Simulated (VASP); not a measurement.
# CdAu (P-6m2) in VASP: notebook, part 2 of 2

VASP 6.6.1.

## Step 4: Single point, PBEsol

This run uses another cell than the first one, of 19.74 Å³/atom.

The input, INCAR:

```
PREC     = Accurate       # precision mode
ENCUT    = 520            # plane-wave cutoff, eV
EDIFF    = 1E-6           # SCF threshold, eV
ISMEAR   = 0              # smearing method
SIGMA    = 0.15           # smearing width, eV
LREAL    = False          # projectors in reciprocal space
LASPH    = True           # aspherical terms in the spheres
NELM     = 80             # most SCF steps
ALGO     = Fast           # electronic algorithm
ISIF     = 2              # what is computed and relaxed
LWAVE    = False          # write WAVECAR
LCHARG   = False          # write CHGCAR
GGA      = PS             # functional
NBANDS   = 18             # bands
```

The input, KPOINTS:

```
Automatic mesh
0
Gamma
  18 18 10
```

The input, POSCAR:

```
CdAu
1.0
    3.0288123484      0.0000000000      0.0000000000
   -1.5144061742      2.6230284370      0.0000000000
    0.0000000000      0.0000000000      4.9697000000
Cd Au
1 1
Direct
    0.0000000000      0.0000000000      0.0000000000
    0.3333333333      0.6666666667      0.5000000000
```

Potentials or basis: VASP PAW PBE potentials, release 64 (Cd, Au).

The run is started by

```bash
> cat potpaw_PBE.64/Cd/POTCAR potpaw_PBE.64/Au/POTCAR > POTCAR
> mpirun -np 1 vasp_std > vasp.out
```

OUTCAR:

```text
PREC = Accurate
   ENCUT = 520
   EDIFF = 1E-6
   ISMEAR = 0
   LREAL = False
   LASPH = True
   NELM = 80
   ISIF = 2
   GGA = PS

 ion  position               nearest neighbor table
   1  0.000  0.000  0.000-   2 3.04   2 3.04   2 3.04   2 3.04   2 3.04   2 3.04
   2  0.333  0.667  0.500-   1 3.04   1 3.04   1 3.04   1 3.04   1 3.04   1 3.04

  LATTYP: Found a hexagonal cell.
 ALAT       =     3.0288123484
 C/A-ratio  =     1.6408081546

  Lattice vectors:

 A1 = (   3.0288123484,   0.0000000000,   0.0000000000)
 A2 = (  -1.5144061742,   2.6230284370,   0.0000000000)
 A3 = (   0.0000000000,   0.0000000000,   4.9697000000)

Analysis of symmetry for initial positions (statically):
=====================================================================
 Subroutine PRICEL returns:
 Original cell was already a primitive cell.

 Routine SETGRP: Setting up the symmetry group for a
 hexagonal supercell.

 Subroutine GETGRP returns: Found 12 space group operations
 (whereof 12 operations were pure point group operations)
 out of a pool of 24 trial point group operations.

The static configuration has the point symmetry D_3h.

Analysis of symmetry for dynamics (positions and initial velocities):
=====================================================================
 Subroutine PRICEL returns:
 Original cell was already a primitive cell.

 Routine SETGRP: Setting up the symmetry group for a
 hexagonal supercell.

 Subroutine GETGRP returns: Found 12 space group operations
 (whereof 12 operations were pure point group operations)
 out of a pool of 24 trial point group operations.

The dynamic configuration has the point symmetry D_3h.

 Subroutine INISYM returns: Found 12 space group operations
 (whereof 12 operations are pure point group operations),
 and found     1 'primitive' translations

[... 110 lines left out ...]
   EFERMI_NEDOS =   21; number of points for ismear=-14 and -15
   IALGO  =     68    algorithm
   IMIX   =      4    mixing-type and parameters
     AMIX     =   0.40;   BMIX     =  1.00
     AMIX_MAG =   1.60;   BMIX_MAG =  1.00
  volume/ion in A,a.u.               =      19.74       133.22
  Fermi-wavevector in a.u.,A,eV,Ry     =   1.367253  2.583734 25.434475  1.869381
  Thomas-Fermi vector in A             =   2.493322
   LORBIT       =      0    0 simple, 1 ext, 2 COOP (PROOUT), +10 PAW based schemes
   GGA     = PS    functional components
   LHFCALC =     F    Hartree Fock is set to
   AEXX    =    0.0000 exact exchange contribution
   IVDW    =     0    specifies the selected vdW correction
   LEPSILON=     F    determine dielectric tensor
   LRPA    =     F    only Hartree local field effects (RPA)
 non-spin polarized calculation
 RMM-DIIS sequential band-by-band and
 Gauss-broadening in eV      SIGMA  =   0.15
  energy-cutoff  :      520.00
  volume of cell :       39.48
 maximum number of plane-waves:      1099
 NGX is ok and might be reduce to    24
   NGX = 11   NGY = 11   NGZ = 19

 number of electron      23.0000004 magnetization

 Free energy of the ion-electron system (eV)
  ---------------------------------------------------
  ext. energy  EPLUGINS =         0.00000000
  ---------------------------------------------------
  free energy    TOTEN  =        -5.25201434 eV

  energy without entropy =       -5.24243782  energy(sigma->0) =       -5.24722608

 E-fermi :   5.2496     XC(G=0): -11.8672

 val. band max:        5.2417910378   @ k =   0.2778   0.2222   0.4000
 cond. band min:       5.2659464376   @ k =   0.4444   0.0556   0.2000
 fundamental gap:      0.0241553998
 Fermi energy:         5.2495998334

 k-point     1 :       0.0000    0.0000    0.0000
  band No.  band energies     occupation
      1      -4.1637      2.00000
      2      -3.7940      2.00000
      3      -3.7022      2.00000
      4      -3.7022      2.00000
      5      -3.1006      2.00000
      6      -3.1006      2.00000
[... 481 lines left out ...]
      5      -2.9294      2.00000
      6      -0.2376      2.00000
[... 10 lines left out ...]
     17      14.2454      0.00000
     18      18.3357      0.00000

 [... further k-points ...]

------------------------ aborting loop because EDIFF is reached ----------------------------------------

  FORCE on cell =-STRESS in cart. coord.  units (eV):
  Direction    XX          YY          ZZ          XY          YZ          ZX
  --------------------------------------------------------------------------------------
  -------------------------------------------------------------------------------------
  Total       -1.5438890     -1.5438890     -2.4677812      0.0000000     -0.0000000      0.0000000
  in kB      -62.6500067    -62.6500067   -100.1409486      0.0000000     -0.0000000      0.0000000
  external PRESSURE =     -75.1469874 kB  Pullay stress =       0.0000000 kB

 VOLUME and BASIS-vectors are now :
 -----------------------------------------------------------------------------
  energy-cutoff  :      520.00
  volume of cell :       39.48
      direct lattice vectors                 reciprocal lattice vectors
     3.028812348  0.000000000  0.000000000     0.330162415  0.190619359  0.000000000
    -1.514406174  2.623028437  0.000000000     0.000000000  0.381238719  0.000000000
     0.000000000  0.000000000  4.969700000     0.000000000  0.000000000  0.201219390

 POSITION                                       TOTAL-FORCE (eV/Angst)
 -----------------------------------------------------------------------------------
      0.00000      0.00000      0.00000         0.000000     -0.000000      0.000000
     -0.00000      1.74869      2.48485        -0.000000      0.000000      0.000000
 -----------------------------------------------------------------------------------
    total drift:                                0.000000     -0.000000     -0.000000

  FREE ENERGIE OF THE ION-ELECTRON SYSTEM (eV)
  ---------------------------------------------------
  free  energy   TOTEN  =        -5.2520143413 eV

  energy  without entropy=       -5.2424378180  energy(sigma->0) =       -5.24722608
```

OSZICAR:

```text
N       E                     dE             d eps       ncg     rms          rms(c)
DAV:   1     0.149468255654E+03    0.14947E+03   -0.12318E+04  8272   0.123E+03
DAV:   2    -0.246838236335E+01   -0.15194E+03   -0.14515E+03  8254   0.304E+02
DAV:   3    -0.568018579302E+01   -0.32118E+01   -0.32031E+01  9364   0.500E+01
DAV:   4    -0.568997701530E+01   -0.97912E-02   -0.97902E-02  8936   0.250E+00
DAV:   5    -0.569004898091E+01   -0.71966E-04   -0.71965E-04  8810   0.235E-01    0.709E+00
RMM:   6    -0.529378987102E+01    0.39626E+00   -0.86601E-01  8028   0.733E+00    0.488E+00
RMM:   7    -0.525762523240E+01    0.36165E-01   -0.49541E-02  8133   0.173E+00    0.276E+00
RMM:   8    -0.525233207867E+01    0.52932E-02   -0.99599E-03  8341   0.102E+00    0.276E-01
RMM:   9    -0.525204548606E+01    0.28659E-03   -0.86614E-04  8623   0.268E-01    0.110E-01
RMM:  10    -0.525201227275E+01    0.33213E-04   -0.15357E-04  8783   0.972E-02    0.247E-02
RMM:  11    -0.525201413764E+01   -0.18649E-05   -0.20158E-05  9025   0.340E-02    0.746E-03
RMM:  12    -0.525201434129E+01   -0.20365E-06   -0.47432E-06  7617   0.184E-02
   1 F= -.52520143E+01 E0= -.52472261E+01  d E =-.957652E-02
```

stdout:

```text
POSCAR found type information on POSCAR CdAu
 POSCAR found :  2 types and       2 ions
 scaLAPACK will be used
 -----------------------------------------------------------------------------
|                                                                             |
|                                                                             |
|     You enforced a specific xc type in the INCAR file but a different       |
|     I HOPE YOU KNOW WHAT YOU ARE DOING!                                     |
|                                                                             |
 -----------------------------------------------------------------------------

 LDA part: xc-table for (Slater+PW92), standard interpolation
 POSCAR, INCAR and KPOINTS ok, starting setup
 FFT: planning ... GRIDC
 FFT: planning ... GRID_SOFT
 FFT: planning ... GRID
 WAVECAR not read
 entering main loop
```

Wall time 75 s (1 thread of AMD EPYC 9R45 (Zen 5), shared host); peak memory 0.26 GiB.

What came out:

| Property | Result |
| --- | --- |
| Free energy | -5.2520 eV |
| Pressure | -7.5 GPa |
| Band gap on the k mesh | zero (an odd number of electrons rules out a gap without spin polarisation) |

Caveat: the cell stands under tension; the PAW data sets were made with another functional, which shifts forces and pressure a little; spin-orbit coupling is left out, which moves the levels of the heavy elements.

## Step 5: Summary

```tsv
cell	gap on the mesh (eV)	pressure (GPa)
a = 3.130, b = 3.130, c = 4.602 Å, angles 90.0, 90.0, 120.0°, 2 atoms	none	-5.4
a = 3.180, b = 3.180, c = 4.479 Å, angles 90.0, 90.0, 120.0°, 2 atoms	none	-4.9
a = 3.029, b = 3.029, c = 4.970 Å, angles 90.0, 90.0, 120.0°, 2 atoms	none	-7.5
```

Alike in all rows: task single point; level PBEsol; potentials or basis VASP PAW PBE potentials, release 64 (Cd, Au); no spin polarisation; k mesh 18 × 18 × 10; cutoff (eV) 520; smearing gaussian 0.15 eV.

Caveats: the cell stands under tension; the PAW data sets were made with another functional, which shifts forces and pressure a little; spin-orbit coupling is left out, which moves the levels of the heavy elements.

Total energies depend on the potentials used, so only differences within one code and one set of settings carry meaning.
